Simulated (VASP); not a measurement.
# TlNi2S2 (I4/mmm) in VASP: single point with PBEsol

Aim: the single point of TlNi2S2 with PBEsol.

All numbers are computed with VASP 6.6.1; they aren't measurements. Logs are shortened: lines on timing, memory, paths and dates and some standing lists are left out, and cuts for length are marked.

**1. The cell of the first run**

Symmetry: I4/mmm, No. 139, tetragonal system. The conventional cell has a = 3.712 Å, b = 3.712 Å, c = 12.578 Å, α = 90.00°, β = 90.00°, γ = 90.00°. Within 4.4 Å of Tl (site symmetry 4/mmm) lie 10 S at 3.26 to 4.36 Å and 8 Ni at 3.65 Å and 4 Tl at 3.71 Å. Within 2.9 Å of Ni (site symmetry -4m2) lie 4 S at 2.22 Å and 4 Ni at 2.62 Å. S (site symmetry 4mm) has 4 Ni at 2.22 Å within 2.9 Å.

**2. Single point, PBEsol**

INCAR

```
SYSTEM = TlNi2S2
ALGO = Normal
EDIFF = 1E-6
ENCUT = 520
GGA = PS
ISIF = 2
ISMEAR = 0
LASPH = .True.
LCHARG = .False.
LREAL = .False.
LWAVE = .False.
NBANDS = 30
NELM = 100
PREC = Accurate
SIGMA = 0.1
```

KPOINTS

```
k-points
0
Gamma
  14 14 14
  0 0 0
```

POSCAR

```
TlNi2S2
1.0
   -1.8560123481      1.8560123481      6.2892177390
    1.8560123481     -1.8560123481      6.2892177390
    1.8560123481      1.8560123481     -6.2892177390
Tl Ni S
1 2 2
Direct
    0.0000000000      0.0000000000      0.0000000000
    0.7500000000      0.2500000000      0.5000000000
    0.2500000000      0.7500000000      0.5000000000
    0.3462992121      0.3462992121      0.0000000000
    0.6537007879      0.6537007879      0.0000000000
```

Potentials or basis: VASP PAW PBE potentials, release 64 (Tl_d, Ni, S).

Started as:

```console
$ cat potpaw_PBE.64/Tl_d/POTCAR potpaw_PBE.64/Ni/POTCAR potpaw_PBE.64/S/POTCAR > POTCAR
$ mpirun -np 1 vasp_std > vasp.out
```

OUTCAR:

```text
SYSTEM = TlNi2S2
   EDIFF = 1E-6
   ENCUT = 520
   GGA = PS
   ISIF = 2
   ISMEAR = 0
   LASPH = .True.
   LREAL = .False.
   NELM = 100
   PREC = Accurate

 ion  position               nearest neighbor table
   1  0.000  0.000  0.000-   5 3.26   5 3.26   5 3.26   4 3.26   5 3.26   4 3.26   4 3.26   4 3.26

   2  0.750  0.250  0.500-   4 2.22   5 2.22   4 2.22   5 2.22   3 2.62   3 2.62   3 2.62   3 2.62

   3  0.250  0.750  0.500-   4 2.22   5 2.22   4 2.22   5 2.22   2 2.62   2 2.62   2 2.62   2 2.62

   4  0.346  0.346  0.000-   2 2.22   3 2.22   3 2.22   2 2.22   1 3.26   1 3.26   1 3.26   1 3.26

   5  0.654  0.654  0.000-   3 2.22   2 2.22   2 2.22   3 2.22   1 3.26   1 3.26   1 3.26   1 3.26

  LATTYP: Found a body centered tetragonal cell.
 ALAT       =     3.7120246962
 C/A-ratio  =     3.3885645995

  Lattice vectors:

 A1 = (  -1.8560123481,   1.8560123481,   6.2892177390)
 A2 = (   1.8560123481,  -1.8560123481,   6.2892177390)
 A3 = (   1.8560123481,   1.8560123481,  -6.2892177390)

Analysis of symmetry for initial positions (statically):
=====================================================================
 Subroutine PRICEL returns:
 Original cell was already a primitive cell.

 Routine SETGRP: Setting up the symmetry group for a
 body centered tetragonal supercell.

 Subroutine GETGRP returns: Found 16 space group operations
 (whereof 16 operations were pure point group operations)
 out of a pool of 16 trial point group operations.

The static configuration has the point symmetry D_4h.

Analysis of symmetry for dynamics (positions and initial velocities):
=====================================================================
 Subroutine PRICEL returns:
 Original cell was already a primitive cell.

 Routine SETGRP: Setting up the symmetry group for a
 body centered tetragonal supercell.

 Subroutine GETGRP returns: Found 16 space group operations
 (whereof 16 operations were pure point group operations)
 out of a pool of 16 trial point group operations.

The dynamic configuration has the point symmetry D_4h.

 Subroutine INISYM returns: Found 16 space group operations
 (whereof 16 operations are pure point group operations),
 and found     1 'primitive' translations

----------------------------------------------------------------------------------------

                                     Primitive cell

  volume of cell :      86.6599

  direct lattice vectors                    reciprocal lattice vectors
    -1.856012348  1.856012348  6.289217739     0.000000000  0.269394759  0.079501143
     1.856012348 -1.856012348  6.289217739     0.269394759  0.000000000  0.079501143
     1.856012348  1.856012348 -6.289217739     0.269394759  0.269394759  0.000000000

  length of vectors
     6.814970539  6.814970539  6.814970539     0.280880701  0.280880701  0.380981722

  position of ions in fractional coordinates (direct lattice)
     0.000000000  0.000000000  0.000000000
     0.750000000  0.250000000  0.500000000
     0.250000000  0.750000000  0.500000000
     0.346299212  0.346299212  0.000000000
     0.653700788  0.653700788  0.000000000

  ion indices of the primitive-cell ions
   primitive index   ion index
                 1           1
                 2           2
                 3           3
                 4           4
                 5           5

----------------------------------------------------------------------------------------

 KPOINTS: k-points

Automatic generation of k-mesh.
 Grid dimensions read from file:
 generate k-points for:   14   14   14

 Generating k-lattice:

  Cartesian coordinates                     Fractional coordinates (reciprocal lattice)
     0.000000000  0.019242483  0.005678653     0.071428571  0.000000000  0.000000000
     0.019242483  0.000000000  0.005678653     0.000000000  0.071428571  0.000000000
     0.019242483  0.019242483  0.000000000     0.000000000  0.000000000  0.071428571

  Length of vectors
     0.020062907  0.020062907  0.027212980

  Shift w.r.t. Gamma in fractional coordinates (k-lattice)
     0.000000000  0.000000000  0.000000000

 Subroutine IBZKPT returns following result:
 ===========================================

 Found    244 irreducible k-points:

 Following reciprocal coordinates:
            Coordinates               Weight
  0.000000  0.000000  0.000000      1.000000
  0.071429  0.000000  0.000000      8.000000
  0.142857  0.000000 -0.000000      8.000000
  0.214286  0.000000 -0.000000      8.000000
  0.285714  0.000000  0.000000      8.000000
  0.357143 -0.000000  0.000000      8.000000
[... 16 lines left out ...]
  0.214286  0.142857 -0.000000     16.000000
  0.285714  0.142857 -0.000000     16.000000
 [... further k-points ...]
   k-points           NKPTS =    244   k-points in BZ     NKDIM =    244   number of bands    NBANDS=     30
   number of dos      NEDOS =    301   number of ions     NIONS =      5
   total plane-waves  NPLWV = 157464
   dimension x,y,z NGX =    54 NGY =   54 NGZ =   54
   dimension x,y,z NGXF=   108 NGYF=  108 NGZF=  108
   ions per type =               1   2   2
   NGX,Y,Z   is equivalent  to a cutoff of  13.17, 13.17, 13.17 a.u.
   NGXF,Y,Z  is equivalent  to a cutoff of  26.35, 26.35, 26.35 a.u.
 SYSTEM =  TlNi2S2
   PREC   = accura    normal or accurate (medium, high low for compatibility)
   ISTART =      0    job   : 0-new  1-cont  2-samecut
   ICHARG =      2    charge: 1-file 2-atom 10-const
   ISPIN  =      1    spin polarized calculation?
   LNONCOLLINEAR =      F non collinear calculations
   LSORBIT =      F    spin-orbit coupling
   LASPH  =      T    aspherical Exc in radial PAW
   ENCUT  =  520.0 eV  38.22 Ry    6.18 a.u.  12.67 12.67 12.67*2*pi/ulx,y,z
   NELM   =    100;   NELMIN=  2; NELMDL= -5     # of ELM steps
   EDIFF  = 0.1E-05   stopping-criterion for ELM
   LREAL  =      F    real-space projection
   EDIFFG = 0.1E-04   stopping-criterion for IOM
   NSW    =      0    number of steps for IOM
   IBRION =     -1    ionic relax: 0-MD 1-quasi-New 2-CG
   NFREE  =      0    steps in history (QN), initial steepest desc. (CG)
   ISIF   =      2    stress and relaxation
   ISYM   =      2    0-nonsym 1-usesym 2-fastsym
   POTIM  = 0.5000    time-step for ionic-motion
   TEBEG  =    0.0;   TEEND  =   0.0 temperature during run
   PSTRESS=    0.0 pullay stress
   NELECT =      45.0000    total number of electrons
   NUPDOWN=      -1.0000    fix difference up-down
   EMIN   =  10.00;   EMAX   =-10.00  energy-range for DOS
   EFERMI =   0.00;   METHOD = LEGACY
   ISMEAR =     0;   SIGMA  =   0.10  broadening in eV -4-tet -1-fermi 0-gaus
   EFERMI_NEDOS =   21; number of points for ismear=-14 and -15
   IALGO  =     38    algorithm
   IMIX   =      4    mixing-type and parameters
     AMIX     =   0.40;   BMIX     =  1.00
     AMIX_MAG =   1.60;   BMIX_MAG =  1.00
  volume/ion in A,a.u.               =      17.33       116.96
  Fermi-wavevector in a.u.,A,eV,Ry     =   1.315850  2.486595 23.557942  1.731460
  Thomas-Fermi vector in A             =   2.446003
   LORBIT       =      0    0 simple, 1 ext, 2 COOP (PROOUT), +10 PAW based schemes
   GGA     = PS    functional components
   LHFCALC =     F    Hartree Fock is set to
   AEXX    =    0.0000 exact exchange contribution
   IVDW    =     0    specifies the selected vdW correction
   LEPSILON=     F    determine dielectric tensor
   LRPA    =     F    only Hartree local field effects (RPA)
 non-spin polarized calculation
 Gauss-broadening in eV      SIGMA  =   0.10
  energy-cutoff  :      520.00
  volume of cell :       86.66
 maximum number of plane-waves:      2354
 NGX is ok and might be reduce to    54
   NGX = 25   NGY = 25   NGZ = 25

 number of electron      44.9999991 magnetization

 Free energy of the ion-electron system (eV)
  ---------------------------------------------------
  ext. energy  EPLUGINS =         0.00000000
  ---------------------------------------------------
  free energy    TOTEN  =       -25.55464349 eV

  energy without entropy =      -25.53404133  energy(sigma->0) =      -25.54434241

 E-fermi :   7.2258     XC(G=0): -11.0545

 val. band max:        7.2212694516   @ k =  -0.2857   0.2857   0.0000
 cond. band min:       7.2329994449   @ k =   0.4286   0.2143  -0.0000
 fundamental gap:      0.0117299933
 Fermi energy:         7.2258153979

 k-point     1 :       0.0000    0.0000    0.0000
  band No.  band energies     occupation
      1      -7.9222      2.00000
      2      -6.5633      2.00000
      3      -4.2473      2.00000
      4      -4.1319      2.00000
      5      -3.9966      2.00000
      6      -3.9966      2.00000
[... 22 lines left out ...]
     29      12.8635      0.00000
     30      12.8635      0.00000

 k-point     2 :       0.0714    0.0000    0.0000
  band No.  band energies     occupation
      1      -7.8891      2.00000
      2      -6.5642      2.00000
      3      -4.2384      2.00000
      4      -4.1257      2.00000
      5      -3.9962      2.00000
      6      -3.9954      2.00000
[... 22 lines left out ...]
     29      12.8273      0.00000
     30      13.2450      0.00000

 k-point     3 :       0.1429    0.0000   -0.0000
  band No.  band energies     occupation
      1      -7.7925      2.00000
      2      -6.5678      2.00000
      3      -4.2172      2.00000
      4      -4.1054      2.00000
      5      -3.9951      2.00000
      6      -3.9921      2.00000
[... 22 lines left out ...]
     29      12.9447      0.00000
     30      13.3836      0.00000

 k-point     4 :       0.2143    0.0000   -0.0000
  band No.  band energies     occupation
      1      -7.6411      2.00000
      2      -6.5781      2.00000
      3      -4.1948      2.00000
      4      -4.0697      2.00000
      5      -3.9938      2.00000
      6      -3.9873      2.00000
[... 616 lines left out ...]
     29      12.9004      0.00000
     30      13.6450      0.00000

 k-point    23 :       0.2143    0.1429   -0.0000
  band No.  band energies     occupation
      1      -7.5126      2.00000
      2      -6.5735      2.00000
      3      -4.1443      2.00000
      4      -4.0661      2.00000
      5      -4.0316      2.00000
      6      -3.9863      2.00000
[... 22 lines left out ...]
     29      13.1915      0.00000
     30      13.8736      0.00000

 k-point    24 :       0.2857    0.1429   -0.0000
  band No.  band energies     occupation
      1      -7.3309      2.00000
      2      -6.5824      2.00000
      3      -4.1242      2.00000
      4      -4.0405      2.00000
      5      -4.0271      2.00000
      6      -4.0003      2.00000
[... 22 lines left out ...]
     29      13.4182      0.00000
     30      13.9132      0.00000

 [... further k-points ...]

------------------------ aborting loop because EDIFF is reached ----------------------------------------

  FORCE on cell =-STRESS in cart. coord.  units (eV):
  Direction    XX          YY          ZZ          XY          YZ          ZX
  --------------------------------------------------------------------------------------
  -------------------------------------------------------------------------------------
  Total        0.0475371      0.0475371      0.0147430      0.0000000      0.0000000     -0.0000000
  in kB        0.8788712      0.8788712      0.2725709      0.0000000      0.0000000     -0.0000000
  external PRESSURE =       0.6767711 kB  Pullay stress =       0.0000000 kB

 VOLUME and BASIS-vectors are now :
 -----------------------------------------------------------------------------
  energy-cutoff  :      520.00
  volume of cell :       86.66
      direct lattice vectors                 reciprocal lattice vectors
    -1.856012348  1.856012348  6.289217739     0.000000000  0.269394759  0.079501143
     1.856012348 -1.856012348  6.289217739     0.269394759  0.000000000  0.079501143
     1.856012348  1.856012348 -6.289217739     0.269394759  0.269394759  0.000000000

 POSITION                                       TOTAL-FORCE (eV/Angst)
 -----------------------------------------------------------------------------------
      0.00000      0.00000      0.00000        -0.000000     -0.000000      0.000000
      0.00000      1.85601      3.14461        -0.000000     -0.000000      0.000000
      1.85601      0.00000      3.14461        -0.000000     -0.000000      0.000000
      0.00000      0.00000      4.35590         0.000000      0.000000      0.021444
      0.00000      0.00000      8.22253        -0.000000     -0.000000     -0.021444
 -----------------------------------------------------------------------------------
    total drift:                               -0.000000      0.000000      0.000000

  FREE ENERGIE OF THE ION-ELECTRON SYSTEM (eV)
  ---------------------------------------------------
  free  energy   TOTEN  =       -25.5546434884 eV

  energy  without entropy=      -25.5340413343  energy(sigma->0) =      -25.54434241
```

It took 43 min on 1 thread of Intel Xeon Platinum 8259CL at 2.50GHz (Skylake/Cascade Lake), shared host; peak memory 0.83 GiB.

Results:

- Free energy: -25.5546 eV
- Pressure: 0.1 GPa
- Largest force: 0.021 eV/Å
- Band gap on the k mesh: zero (an odd number of electrons rules out a gap without spin polarisation)

Forces on the atoms (eV/Å):
```
Tl   0.000  0.000  0.000
Ni   0.000  0.000  0.000
Ni   0.000  0.000  0.000
S    0.000  0.000  0.021
S    0.000  0.000 -0.021
```

Caveat: the PAW data sets were made with another functional, which shifts forces and pressure a little; spin-orbit coupling is left out, which moves the levels of the heavy elements; the run has no spin polarisation.
